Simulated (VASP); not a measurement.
# Shielding tensors and field gradients of Na2SO4

Wanted: the shieldings and field gradients at the nuclei of Na2SO4. The cell has space group Cmcm. The start is a cell from a database of measured crystal structures.

Program: VASP 6.6.1. Level of theory: LDA; plane waves and PAW (S, Na_pv, O), in the first sound run; inputs show where later runs differ. Results are calculated unless marked as measured.

Most raw output is cut from this account.

The database entry behind the starting cell is an old determination (1940), so it need not match the best structure at ambient conditions.

## 1. Starting point

It takes space group Cmcm (No. 63, orthorhombic). Conventional cell: a = 5.590 Å, b = 8.930 Å, c = 6.980 Å, α = 90.00°, β = 90.00°, γ = 90.00°. S has 4 O at 1.51 to 1.52 Å nearest. Na has 6 O at 2.29 to 2.39 Å nearest. Na has 6 O at 2.32 to 2.81 Å nearest. Nearest to O lie 1 S at 1.51 Å and 2 Na at 2.29 to 2.32 Å. Nearest to O lie 1 S at 1.52 Å and 4 Na at 2.39 to 2.81 Å. Farther neighbours and most contacts between anions are not listed.

## 2. Ground state

The next steps need an insulator, so the gap is checked first.

Input file INCAR:

```
SYSTEM = Na2SO4
PREC = Accurate
ENCUT = 520
EDIFF = 1E-07
NELM = 100
ISMEAR = 0
SIGMA = 0.01
LREAL = .FALSE.
ALGO = Normal
GGA = CA
NBANDS = 58
LORBIT = 11
LWAVE = .FALSE.
LCHARG = .FALSE.
KPAR = 4
NCORE = 2
```

Input file POSCAR:

```
Na2SO4
1.0
    2.7950000000     -4.4650000000      0.0000000000
    2.7950000000      4.4650000000      0.0000000000
    0.0000000000      0.0000000000      6.9800000000
S Na O
2 4 8
Direct
    0.8470000000      0.1530000000      0.7500000000
    0.1530000000      0.8470000000      0.2500000000
    0.5000000000      0.5000000000      0.5000000000
    0.5000000000      0.5000000000      0.0000000000
    0.1850000000      0.8150000000      0.7500000000
    0.8150000000      0.1850000000      0.2500000000
    0.2500000000      0.7500000000      0.4280000000
    0.7500000000      0.2500000000      0.9280000000
    0.7500000000      0.2500000000      0.5720000000
    0.2500000000      0.7500000000      0.0720000000
    0.2730000000      0.1670000000      0.2500000000
    0.7270000000      0.8330000000      0.7500000000
    0.1670000000      0.2730000000      0.7500000000
    0.8330000000      0.7270000000      0.2500000000
```

Input file KPOINTS:

```
Automatic mesh
0
Gamma
4 4 3
0 0 0
```

The projector-augmented-wave data sets are S, Na_pv and O (PBE family, release 64).

The run is started by

```
> mpirun -np 8 vasp_std
```

Run time: 44 s. Hardware: 8 MPI ranks of AMD EPYC 7R43, shared host; peak memory 1.5 GiB; 5.8 min of CPU time.

The gap is read on the k-mesh alone, so it is an upper bound where the band edges lie off the mesh. The PAW data sets were made with PBE, though LDA sets exist; this is a small mismatch.

A gap read on the k-mesh alone can miss the band edges.

This step gave:

```yaml
free_energy_toten: -86.8185 eV
fermi_energy: 0.6058 eV
pressure: -8.058 GPa
gap_on_the_k_mesh: 4.725 eV
least_direct_gap_on_the_k_mesh: 4.930 eV
```

The cell has a gap of 4.72 eV on this mesh and a pressure of -8.1 GPa, which holds the misfit of the given cell and coordinates with this functional, and any error of cutoff, mesh and data sets. Forces of up to 1.9 eV/Å remain in these settings, so the given coordinates are far from this level's minimum.

## 3. Shielding tensors

This step: chemical shifts by linear response (GIPAW), LDA; plane waves and PAW (S, Na_pv, O) (VASP 6.6.1).

LCHIMAG computes the induced currents by linear response. It needs tightly converged orbitals and a cutoff well above the default; LEFG adds the field gradients at no cost.

Input file INCAR:

```
SYSTEM = Na2SO4
PREC = Accurate
ENCUT = 520
EDIFF = 1E-08
NELM = 100
ISMEAR = 0
SIGMA = 0.01
LREAL = Auto
ALGO = Normal
GGA = CA
NBANDS = 58
LWAVE = .FALSE.
LCHARG = .FALSE.
KPAR = 8
LCHIMAG = .TRUE.
LEFG = .TRUE.
DQ = 0.001
ICHIBARE = 1
LNMR_SYM_RED = .TRUE.
```

POSCAR is that of step 2.

Input file KPOINTS:

```
Automatic mesh
0
Gamma
4 4 4
0 0 0
```

Potentials, in the order of the species: S, Na_pv and O (LDA family, release 64).

The run is started by

```
> mpirun -np 8 vasp_std
```

Elapsed: 32 min, on 8 MPI ranks; peak memory 7.5 GiB; 4.2 h of CPU time.

The atoms bear forces, and field gradients depend strongly on their positions.

This step gave:

```
free energy (TOTEN)            : -86.9165 eV
Fermi energy                   : 0.6451 eV
pressure                       : -9.041 GPa
gap on the k-mesh              : 4.721 eV
least direct gap on the k-mesh : 4.927 eV
```

Valence and core; the G = 0 term is that of a spherical sample. NMR shielding, by row:

```tsv
atom	isotropic shielding (ppm)	span (ppm)	skew	isotropic shielding without the G = 0 term (ppm)
S1	88.85	38.23	0.2568	81.36
S2	88.85	38.23	0.2568	81.36
Na3	541.6	12.15	0.455	534.1
Na4	541.6	12.15	0.455	534.1
Na5	556.2	42	0.1485	548.7
Na6	556.2	42	0.1485	548.7
O7	48.44	132.3	0.9784	40.94
O8	48.44	132.3	0.9784	40.94
O9	48.44	132.3	0.9784	40.94
O10	48.44	132.3	0.9784	40.94
O11	57.58	154.2	0.9303	50.09
O12	57.58	154.2	0.9303	50.09
O13	57.58	154.2	0.9303	50.09
O14	57.58	154.2	0.9303	50.09
```

Ordered as |Vzz| ≥ |Vxx| ≥ |Vyy|, the program's way. Electric field gradients, by row:

```tsv
atom	Vxx (V/Å²)	Vyy (V/Å²)	Vzz (V/Å²)	asymmetry
S1	2.049	0.398	-2.447	0.675
S2	2.049	0.398	-2.447	0.675
Na3	3.208	2.976	-6.185	0.038
Na4	3.208	2.976	-6.185	0.038
Na5	10.89	2.32	-13.21	0.649
Na6	10.89	2.32	-13.21	0.649
O7	-74.67	-67.69	142.4	0.049
O8	-74.67	-67.69	142.4	0.049
O9	-74.67	-67.69	142.4	0.049
O10	-74.67	-67.69	142.4	0.049
O11	-74.97	-63.81	138.8	0.08
O12	-74.97	-63.81	138.8	0.08
O13	-74.97	-63.81	138.8	0.08
O14	-74.97	-63.81	138.8	0.08
```

## 4. What came out

```json
{"S, isotropic shielding": "88.9 ppm", "Na, isotropic shielding": "541.6, 556.2 ppm", "O, isotropic shielding": "48.4, 57.6 ppm"}
```

What this shows: At LDA the isotropic shieldings are S 88.9 ppm; Na 541.6, 556.2 ppm; O 48.4, 57.6 ppm. The widest tensor is that of O11, with a span (largest less smallest principal value) of 154 ppm. The largest field gradient is Vzz = 142 V/Å² at O7. Shifts were not obtained, since a shift is the shielding of a reference compound, computed alike, less these values; differences between sites of one element need no reference, and the more shielded site has the lower shift. The G = 0 term is the part set by the sample's shape, taken here for a sphere. No finer mesh was run, so convergence in it isn't shown. The cell has space group Cmcm. The given cell is kept, although it stands at -9.0 GPa at LDA and ENCUT = 520 eV, which holds the mismatch of the given cell with this functional, any error of the entry itself and any basis-set error. The atoms weren't relaxed and carry forces of up to 2.2 eV/Å at LDA in the first shielding run, so the numbers belong to the given coordinates, and a relaxation would change them. So large a force or stress means that the given cell is far from the equilibrium of this level, whether by faulty coordinates, another magnetic state or phase, or the functional; the values can't be taken for those of the compound at rest.

[Lines on the potential files, build, host, timing and source positions are cut from VASP's logs without a mark.]

[Logs are printed without paths, hosts, clocks, repeated set-up lines and the standing remarks that a program may print on its own settings, such as how far it seeks lower states.]

[Hosts, paths, dates, database ids (printed as entryN), source tags and the programs' standing remarks are cut or masked in the printed files.]
